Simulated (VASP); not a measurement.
# CsBi2 (Fd-3m) in VASP: notebook

Runs on CsBi2. Level: PBEsol. Tasks: relaxation of cell and atoms.

Program: VASP 6.6.1. These are calculated values, not measurements. Logs are shortened: lines on timing, memory, paths and dates and some standing lists are left out, and cuts for length are marked.

## Step 1: The cell of the first run

It takes space group Fd-3m (No. 227, cubic). Conventional cell: a = 9.759 Å, b = 9.759 Å, c = 9.759 Å, α = 90.00°, β = 90.00°, γ = 90.00°. Within 5.3 Å of Cs (site symmetry -43m) lie 12 Bi at 4.05 Å and 4 Cs at 4.23 Å. Bi (site symmetry -3m) has 6 Bi at 3.45 Å and 6 Cs at 4.05 Å within 4.5 Å.

## Step 2: Relaxation of cell and atoms, PBEsol, target pressure 20 GPa, at which the enthalpy is minimised

The input, INCAR:

```
ALGO = Normal
EDIFF = 1E-7
EDIFFG = -0.005
ENCUT = 500
GGA = PS
GGA_COMPAT = False
IBRION = 2
ISIF = 3
ISMEAR = -1
LASPH = True
LCHARG = False
LREAL = False
LWAVE = False
NELM = 120
NELMIN = 4
NSW = 80
PREC = Accurate
PSTRESS = 200.0
SIGMA = 0.1
```

The input, KPOINTS:

```
k-points
0
Gamma
  5 5 5
```

The input, POSCAR:

```
CsBi2
1.0
    0.0000000000      4.8795880000      4.8795880000
    4.8795880000      0.0000000000      4.8795880000
    4.8795880000      4.8795880000      0.0000000000
Cs Bi
2 4
Direct
    1.0000000000      1.0000000000      1.0000000000
    0.2500000000      0.2500000000      0.2500000000
    0.1250000000      0.6250000000      0.6250000000
    0.6250000000      0.6250000000      0.6250000000
    0.6250000000      0.1250000000      0.6250000000
    0.6250000000      0.6250000000      0.1250000000
```

Potentials or basis: VASP PAW PBE potentials, release 64 (Cs_sv, Bi_d).

The run is started by

```sh
> cat potpaw_PBE.64/Cs_sv/POTCAR potpaw_PBE.64/Bi_d/POTCAR > POTCAR
> mpirun -np 1 vasp_std > vasp.out
```

OUTCAR:

```text
EDIFF = 1E-7
   EDIFFG = -0.005
   ENCUT = 500
   GGA = PS
   IBRION = 2
   ISIF = 3
   ISMEAR = -1
   LASPH = True
   LREAL = False
   NELM = 120
   NELMIN = 4
   NSW = 80
   PREC = Accurate
   PSTRESS = 200.0

 ion  position               nearest neighbor table
   1  0.000  0.000  0.000-
   2  0.250  0.250  0.250-
   3  0.125  0.625  0.625-   4 3.45   6 3.45   5 3.45   4 3.45   5 3.45   6 3.45
   4  0.625  0.625  0.625-   3 3.45   5 3.45   6 3.45   6 3.45   5 3.45   3 3.45
   5  0.625  0.125  0.625-   4 3.45   6 3.45   3 3.45   4 3.45   6 3.45   3 3.45
   6  0.625  0.625  0.125-   4 3.45   3 3.45   4 3.45   5 3.45   5 3.45   3 3.45

  LATTYP: Found a face centered cubic cell.
 ALAT       =     9.7591760000

  Lattice vectors:

 A1 = (   0.0000000000,   4.8795880000,   4.8795880000)
 A2 = (   4.8795880000,   0.0000000000,   4.8795880000)
 A3 = (   4.8795880000,   4.8795880000,   0.0000000000)

Analysis of symmetry for initial positions (statically):
=====================================================================
 Subroutine PRICEL returns:
 Original cell was already a primitive cell.

 Routine SETGRP: Setting up the symmetry group for a
 face centered cubic supercell.

 Subroutine GETGRP returns: Found 48 space group operations
 (whereof 24 operations were pure point group operations)
 out of a pool of 48 trial point group operations.

The static configuration has the point symmetry T_d .
 The point group associated with its full space group is O_h .

Analysis of symmetry for dynamics (positions and initial velocities):
=====================================================================
 Subroutine PRICEL returns:
 Original cell was already a primitive cell.

 Routine SETGRP: Setting up the symmetry group for a
 face centered cubic supercell.

 Subroutine GETGRP returns: Found 48 space group operations
 (whereof 24 operations were pure point group operations)
 out of a pool of 48 trial point group operations.

The dynamic configuration has the point symmetry T_d .
 The point group associated with its full space group is O_h .

 Subroutine INISYM returns: Found 48 space group operations
 (whereof 24 operations are pure point group operations),
 and found     1 'primitive' translations

----------------------------------------------------------------------------------------

                                     Primitive cell

  volume of cell :     232.3697

  direct lattice vectors                    reciprocal lattice vectors
     0.000000000  4.879588000  4.879588000    -0.102467667  0.102467667  0.102467667
     4.879588000  0.000000000  4.879588000     0.102467667 -0.102467667  0.102467667
     4.879588000  4.879588000  0.000000000     0.102467667  0.102467667 -0.102467667

  length of vectors
     6.900779528  6.900779528  6.900779528     0.177479206  0.177479206  0.177479206

  position of ions in fractional coordinates (direct lattice)
     0.000000000  0.000000000  0.000000000
     0.250000000  0.250000000  0.250000000
     0.125000000  0.625000000  0.625000000
     0.625000000  0.625000000  0.625000000
     0.625000000  0.125000000  0.625000000
     0.625000000  0.625000000  0.125000000

  ion indices of the primitive-cell ions
   primitive index   ion index
                 1           1
                 2           2
                 3           3
                 4           4
                 5           5
                 6           6

----------------------------------------------------------------------------------------

 KPOINTS: k-points

Automatic generation of k-mesh.
 Grid dimensions read from file:
 generate k-points for:    5    5    5

 Generating k-lattice:

  Cartesian coordinates                     Fractional coordinates (reciprocal lattice)
    -0.020493533  0.020493533  0.020493533     0.200000000  0.000000000  0.000000000
     0.020493533 -0.020493533  0.020493533     0.000000000  0.200000000  0.000000000
     0.020493533  0.020493533 -0.020493533     0.000000000  0.000000000  0.200000000

  Length of vectors
     0.035495841  0.035495841  0.035495841

  Shift w.r.t. Gamma in fractional coordinates (k-lattice)
     0.000000000  0.000000000  0.000000000

 Subroutine IBZKPT returns following result:
 ===========================================

 Found     10 irreducible k-points:

 Following reciprocal coordinates:
            Coordinates               Weight
  0.000000  0.000000  0.000000      1.000000
  0.200000  0.000000  0.000000      8.000000
  0.400000  0.000000  0.000000      8.000000
  0.200000  0.200000  0.000000      6.000000
  0.400000  0.200000  0.000000     24.000000
 -0.400000  0.200000  0.000000     24.000000
 -0.200000  0.200000  0.000000     12.000000
  0.400000  0.400000  0.000000      6.000000
 -0.400000  0.400000  0.000000     12.000000
 -0.400000  0.400000  0.200000     24.000000
   k-points           NKPTS =     10   k-points in BZ     NKDIM =     10   number of bands    NBANDS=     46
[... 27 lines left out ...]
   PSTRESS=  200.0 pullay stress
   NELECT =      78.0000    total number of electrons
   NUPDOWN=      -1.0000    fix difference up-down
   EMIN   =  10.00;   EMAX   =-10.00  energy-range for DOS
   EFERMI =   0.00;   METHOD = LEGACY
   ISMEAR =    -1;   SIGMA  =   0.10  broadening in eV -4-tet -1-fermi 0-gaus
   EFERMI_NEDOS =   21; number of points for ismear=-14 and -15
   IALGO  =     38    algorithm
   IMIX   =      4    mixing-type and parameters
     AMIX     =   0.40;   BMIX     =  1.00
     AMIX_MAG =   1.60;   BMIX_MAG =  1.00
  volume/ion in A,a.u.               =      38.73       261.35
  Fermi-wavevector in a.u.,A,eV,Ry     =   1.137749  2.150034 17.612378  1.294473
  Thomas-Fermi vector in A             =   2.274454
   LORBIT       =      0    0 simple, 1 ext, 2 COOP (PROOUT), +10 PAW based schemes
   GGA     = PS    functional components
   LHFCALC =     F    Hartree Fock is set to
   AEXX    =    0.0000 exact exchange contribution
   IVDW    =     0    specifies the selected vdW correction
   LEPSILON=     F    determine dielectric tensor
   LRPA    =     F    only Hartree local field effects (RPA)
 conjugate gradient relaxation of ions
 non-spin polarized calculation
  energy-cutoff  :      500.00
  volume of cell :      232.37
 maximum number of plane-waves:      5961
 NGX is ok and might be reduce to    50
   NGX = 25   NGY = 25   NGZ = 25

--------------------------------------- Ionic step        1  -------------------------------------------

 number of electron      77.9999983 magnetization

 Free energy of the ion-electron system (eV)
  ---------------------------------------------------
  ext. energy  EPLUGINS =         0.00000000
  ---------------------------------------------------
  free energy    TOTEN  =       -20.99160510 eV

  energy without entropy =      -20.78578500  energy(sigma->0) =      -20.88869505

 E-fermi :   4.7571     XC(G=0):  -9.2539

 val. band max:        4.7459751533   @ k =  -0.2000   0.2000   0.0000
 cond. band min:       4.7733934816   @ k =   0.4000   0.2000   0.0000
 fundamental gap:      0.0274183283
 Fermi energy:         4.7571297344

 k-point     1 :       0.0000    0.0000    0.0000
  band No.  band energies     occupation
      1     -17.9481      2.00000
      2     -17.8804      2.00000
      3     -17.8804      2.00000
      4     -17.8804      2.00000
      5     -17.8692      2.00000
      6     -17.8692      2.00000
[... 518 lines left out ...]
  enthalpy is  TOTEN    =         8.0151315931 eV   P V=       29.0067366979

--------------------------------------- Ionic step        2  -------------------------------------------

 number of electron      78.0000003 magnetization

 E-fermi :  16.3736     XC(G=0): -13.6875

 val. band max:       16.3725571091   @ k =  -0.2000   0.2000   0.0000
 cond. band min:      16.4457856587   @ k =  -0.4000   0.2000   0.0000
 fundamental gap:      0.0732285496
 Fermi energy:        16.3736042309

 k-point     1 :       0.0000    0.0000    0.0000
  band No.  band energies     occupation
      1     -10.4805      2.00000
      2      -9.5671      2.00000
      3      -9.5671      2.00000
      4      -9.5671      2.00000
      5      -9.3449      2.00000
      6      -9.3449      2.00000
[... 554 lines left out ...]
  FREE ENERGIE OF THE ION-ELECTRON SYSTEM (eV)
  ---------------------------------------------------
  free  energy   TOTEN  =       -18.9996290251 eV

  energy  without entropy=      -18.8115475472  energy(sigma->0) =      -18.90558829

  enthalpy is  TOTEN    =         2.3557432336 eV   P V=       21.3553722587

[... ionic steps 4 to 13 ...]

--------------------------------------- Ionic step       14  -------------------------------------------

 number of electron      78.0000012 magnetization

------------------------ aborting loop because EDIFF is reached ----------------------------------------

  FORCE on cell =-STRESS in cart. coord.  units (eV):
  Direction    XX          YY          ZZ          XY          YZ          ZX
  --------------------------------------------------------------------------------------
  -------------------------------------------------------------------------------------
  Total       20.1783158     20.1783158     20.1783158      0.0000000      0.0000000      0.0000000
  in kB      196.7122559    196.7122559    196.7122559      0.0000000      0.0000000      0.0000000
  external PRESSURE =      -3.2877441 kB  Pullay stress =     200.0000000 kB
[... 69 lines left out ...]
  enthalpy is  TOTEN    =         2.2536655719 eV   P V=       20.4675114062

--------------------------------------- Ionic step       16  -------------------------------------------

 number of electron      78.0000015 magnetization

 Free energy of the ion-electron system (eV)
  ---------------------------------------------------
  ext. energy  EPLUGINS =         0.00000000
  ---------------------------------------------------
  free energy    TOTEN  =       -18.20026248 eV

  energy without entropy =      -18.01390836  energy(sigma->0) =      -18.10708542

 E-fermi :   8.4600     XC(G=0): -10.9432

 val. band max:        8.4336198652   @ k =  -0.2000   0.2000   0.0000
 cond. band min:       8.4612206945   @ k =  -0.4000   0.4000   0.0000
 fundamental gap:      0.0276008293
 Fermi energy:         8.4599620536

 k-point     1 :       0.0000    0.0000    0.0000
  band No.  band energies     occupation
      1     -15.0125      2.00000
      2     -14.8008      2.00000
      3     -14.8008      2.00000
      4     -14.8008      2.00000
      5     -14.7685      2.00000
      6     -14.7685      2.00000
[... 512 lines left out ...]
  FREE ENERGIE OF THE ION-ELECTRON SYSTEM (eV)
  ---------------------------------------------------
  free  energy   TOTEN  =       -18.2002624754 eV

  energy  without entropy=      -18.0139083566  energy(sigma->0) =      -18.10708542

  enthalpy is  TOTEN    =         2.2536415452 eV   P V=       20.4539040206

 reached required accuracy - stopping structural energy minimisation
```

It took 17 min on 1 thread of Intel Xeon Platinum 8488C (Sapphire Rapids), shared host; peak memory 0.41 GiB.

What came out:

- Free energy: -18.2003 eV
- Relaxed volume: 27.31 Å³/atom
- Relaxed cell: a = 6.142 Å, b = 6.142 Å, c = 6.142 Å, α = 60.00°, β = 60.00°, γ = 60.00°
- Space group after relaxing (to 0.1 Å): Fd-3m (No. 227)
- Energy change on relaxing (the run minimises the enthalpy): +465.2 meV/atom
- Ionic steps: 16
- Pressure after relaxing: 20.0 GPa
- Band gap on the k mesh: zero (bands 39 and 40 overlap by 2.49 eV)

Step by step:
| step | energy change (eV) | largest force (eV/Å) | pressure (GPa) | volume (Å³) |
| --- | --- | --- | --- | --- |
| 1 | 0.0000 | 0.0000 | -0.98 | 232.37 |
| 2 | 29.3306 | 0.0000 | 162.33 | 100.16 |
| 3 | 1.9920 | 0.0000 | 15.62 | 171.08 |
| 4 | 2.4279 | 0.0000 | 18.03 | 166.92 |
| 5 | 2.7985 | 0.0000 | 20.04 | 163.80 |
| 6 | 2.6492 | 0.0000 | 19.23 | 165.02 |
| 7 | 2.6579 | 0.0000 | 19.28 | 164.94 |
| 8 | 2.6841 | 0.0000 | 19.42 | 164.73 |
| 9 | 2.6846 | 0.0000 | 19.42 | 164.72 |
| 10 | 2.6861 | 0.0000 | 19.43 | 164.71 |
| 11 | 2.6890 | 0.0000 | 19.45 | 164.69 |
| 12 | 2.6949 | 0.0000 | 19.48 | 164.64 |
| 13 | 2.7066 | 0.0000 | 19.54 | 164.54 |
| 14 | 2.7302 | 0.0000 | 19.67 | 164.35 |
| 15 | 2.7778 | 0.0000 | 19.93 | 163.96 |
| 16 | 2.7913 | 0.0000 | 20.00 | 163.85 |

Final structure:
```
CELL_PARAMETERS angstrom
0.00000 4.34319 4.34319
4.34319 0.00000 4.34319
4.34319 4.34319 0.00000
ATOMIC_POSITIONS crystal
Cs 0.00000 0.00000 0.00000
Cs 0.25000 0.25000 0.25000
Bi 0.12500 0.62500 0.62500
Bi 0.62500 0.62500 0.62500
Bi 0.62500 0.12500 0.62500
Bi 0.62500 0.62500 0.12500
```

Caveat: the cell is relaxed towards a set pressure, so the run minimises the enthalpy, not the energy; the volume moved by over 15 % at a fixed basis, so the end points are rough; the PAW data sets were made with another functional, which shifts forces and pressure a little; spin-orbit coupling is left out, which moves the levels of the heavy elements.

## Step 3: Relaxation of cell and atoms, PBEsol, target pressure 30 GPa, at which the enthalpy is minimised

The input, INCAR:

```
SYSTEM = CsBi2
PREC = Accurate
ENCUT = 500
EDIFF = 1E-7
ISMEAR = -1
SIGMA = 0.1
LREAL = .FALSE.
LASPH = .TRUE.
NELM = 120
ALGO = Normal
ISIF = 3
LWAVE = .FALSE.
LCHARG = .FALSE.
GGA = PS
IBRION = 2
NSW = 80
EDIFFG = -0.005
PSTRESS = 300.0
GGA_COMPAT = .FALSE.
NELMIN = 4
```

The input, KPOINTS:

```
regular mesh
0
G
  5 5 5
  0 0 0
```

POSCAR is that of step 2.

Potentials or basis: VASP PAW PBE potentials, release 64 (Cs_sv, Bi_d).

The run is started by

```sh
> cat potpaw_PBE.64/Cs_sv/POTCAR potpaw_PBE.64/Bi_d/POTCAR > POTCAR
> mpirun -np 1 vasp_std > vasp.out
```

It took 19 min on 1 thread of Intel Xeon Platinum 8488C (Sapphire Rapids), shared host; peak memory 0.42 GiB.

It converged, with:

| Item | Value |
| --- | --- |
| Free energy | -16.2878 eV |
| Relaxed volume | 25.24 Å³/atom |
| Relaxed cell | a = 5.983 Å, b = 5.983 Å, c = 5.983 Å, α = 60.00°, β = 60.00°, γ = 60.00° |
| Space group after relaxing (to 0.1 Å) | Fd-3m (No. 227) |
| Energy change on relaxing (the run minimises the enthalpy) | +784.0 meV/atom |
| Ionic steps | 9 |
| Pressure after relaxing | 30.0 GPa |
| Band gap on the k mesh | zero (bands 39 and 40 overlap by 2.72 eV) |

The path:
| step | energy change (eV) | largest force (eV/Å) | pressure (GPa) | volume (Å³) |
| --- | --- | --- | --- | --- |
| 1 | 0.0000 | 0.0000 | -0.98 | 232.37 |
| 2 | 128.3786 | 0.0000 | 866.78 | 60.56 |
| 3 | 0.2257 | 0.0000 | 4.02 | 202.44 |
| 4 | 0.9799 | 0.0000 | 9.61 | 184.11 |
| 5 | 5.8421 | 0.0000 | 35.81 | 145.89 |
| 6 | 4.5110 | 0.0000 | 29.01 | 152.50 |
| 7 | 4.7656 | 0.0000 | 30.32 | 151.12 |
| 8 | 4.5872 | 0.0000 | 29.40 | 152.08 |
| 9 | 4.7038 | 0.0000 | 30.00 | 151.45 |

Final structure:
```
CELL_PARAMETERS angstrom
0.00000 4.23070 4.23070
4.23070 0.00000 4.23070
4.23070 4.23070 0.00000
ATOMIC_POSITIONS crystal
Cs 0.00000 0.00000 0.00000
Cs 0.25000 0.25000 0.25000
Bi 0.12500 0.62500 0.62500
Bi 0.62500 0.62500 0.62500
Bi 0.62500 0.12500 0.62500
Bi 0.62500 0.62500 0.12500
```

Levels at points of the mesh, in eV from the Fermi level:
```
           k point  band 35  band 36  band 37  band 38  band 39  band 40  band 41  band 42  band 43  band 44
(0.00, 0.00, 0.00)    -4.05    -3.85    -3.85    -3.85     2.70     3.80     3.80     3.80     4.03     4.03
```

Caveat: the cell is relaxed towards a set pressure, so the run minimises the enthalpy, not the energy; the volume moved by over 15 % at a fixed basis, so the end points are rough; the PAW data sets were made with another functional, which shifts forces and pressure a little; spin-orbit coupling is left out, which moves the levels of the heavy elements.

## Step 4: Relaxation of cell and atoms, PBEsol, target pressure 40 GPa, at which the enthalpy is minimised

The input, INCAR:

```
SYSTEM = CsBi2
  PREC = Accurate
  ENCUT = 500
  EDIFF = 1E-7
  ISMEAR = -1
  SIGMA = 0.1
  LREAL = .FALSE.
  LASPH = .TRUE.
  NELM = 120
  ALGO = Normal
  ISIF = 3
  LWAVE = .FALSE.
  LCHARG = .FALSE.
  GGA = PS
  IBRION = 2
  NSW = 80
  EDIFFG = -0.005
  PSTRESS = 400.0
  GGA_COMPAT = .FALSE.
  NELMIN = 4
```

KPOINTS is that of step 3.

POSCAR is that of step 3.

The run is started by

```sh
> cat potpaw_PBE.64/Cs_sv/POTCAR potpaw_PBE.64/Bi_d/POTCAR > POTCAR
> mpirun -np 1 vasp_std > vasp.out
```

Wall time 21 min (1 thread of Intel Xeon Platinum 8488C (Sapphire Rapids), shared host); peak memory 0.42 GiB.

It converged, with:

- Free energy: -14.3291 eV
- Relaxed volume: 23.74 Å³/atom
- Relaxed cell: a = 5.862 Å, b = 5.862 Å, c = 5.862 Å, α = 60.00°, β = 60.00°, γ = 60.00°
- Space group after relaxing (to 0.1 Å): Fd-3m (No. 227)
- Energy change on relaxing (the run minimises the enthalpy): +1110.4 meV/atom
- Ionic steps: 10
- Pressure after relaxing: 40.0 GPa
- Band gap on the k mesh: zero (bands 39 and 40 overlap by 2.98 eV)

The path:
```
step  energy change (eV)  largest force (eV/Å)  pressure (GPa)  volume (Å³)
   1              0.0000                0.0000           -0.98       232.37
   2            500.3722                0.0000         4759.95        33.08
   3              0.0287                0.0000            1.68       213.75
   4              0.3125                0.0000            4.80       199.28
   5             10.8163                0.0000           61.17       129.06
   6              5.6594                0.0000           34.89       146.72
   7              6.5714                0.0000           39.53       142.79
   8              6.9516                0.0000           41.46       141.28
   9              6.0213                0.0000           36.73       145.10
  10              6.6625                0.0000           39.99       142.42
```

Final structure:
```xyz
6
Lattice="0.0000 4.1449 4.1449 4.1449 0.0000 4.1449 4.1449 4.1449 0.0000" Properties=species:S:1:pos:R:3 pbc="T T T"
Cs    0.0000    0.0000    0.0000
Cs    2.0725    2.0725    2.0725
Bi    5.1811    3.1087    3.1087
Bi    5.1811    5.1811    5.1811
Bi    3.1087    5.1811    3.1087
Bi    3.1087    3.1087    5.1811
```

Levels at points of the mesh, in eV from the Fermi level:
```
           k point  band 35  band 36  band 37  band 38  band 39  band 40  band 41  band 42  band 43  band 44
(0.00, 0.00, 0.00)    -4.40    -3.96    -3.96    -3.96     2.92     3.95     3.95     3.95     4.08     4.08
```

Caveat: the cell is relaxed towards a set pressure, so the run minimises the enthalpy, not the energy; the volume moved by over 15 % at a fixed basis, so the end points are rough; the PAW data sets were made with another functional, which shifts forces and pressure a little; spin-orbit coupling is left out, which moves the levels of the heavy elements.

## Step 5: Summary

```csv
cell,gap on the mesh (eV),pressure (GPa)
relaxed to 20 GPa,none,20.0
relaxed to 30 GPa,none,30.0
relaxed to 40 GPa,none,40.0
```

Alike in all rows: task relaxation of cell and atoms; level PBEsol; potentials or basis VASP PAW PBE potentials, release 64 (Cs_sv, Bi_d); no spin polarisation; k mesh 5 × 5 × 5; cutoff (eV) 500; smearing fermi-dirac 0.1 eV.

Caveats: the cell is relaxed towards a set pressure, so the run minimises the enthalpy, not the energy; the volume moved by over 15 % at a fixed basis, so the end points are rough; the PAW data sets were made with another functional, which shifts forces and pressure a little; spin-orbit coupling is left out, which moves the levels of the heavy elements.

Total energies depend on the potentials used, so only differences within one code and one set of settings carry meaning.

The gap in the log of VASP goes by the Fermi energy; the results here count the filled bands.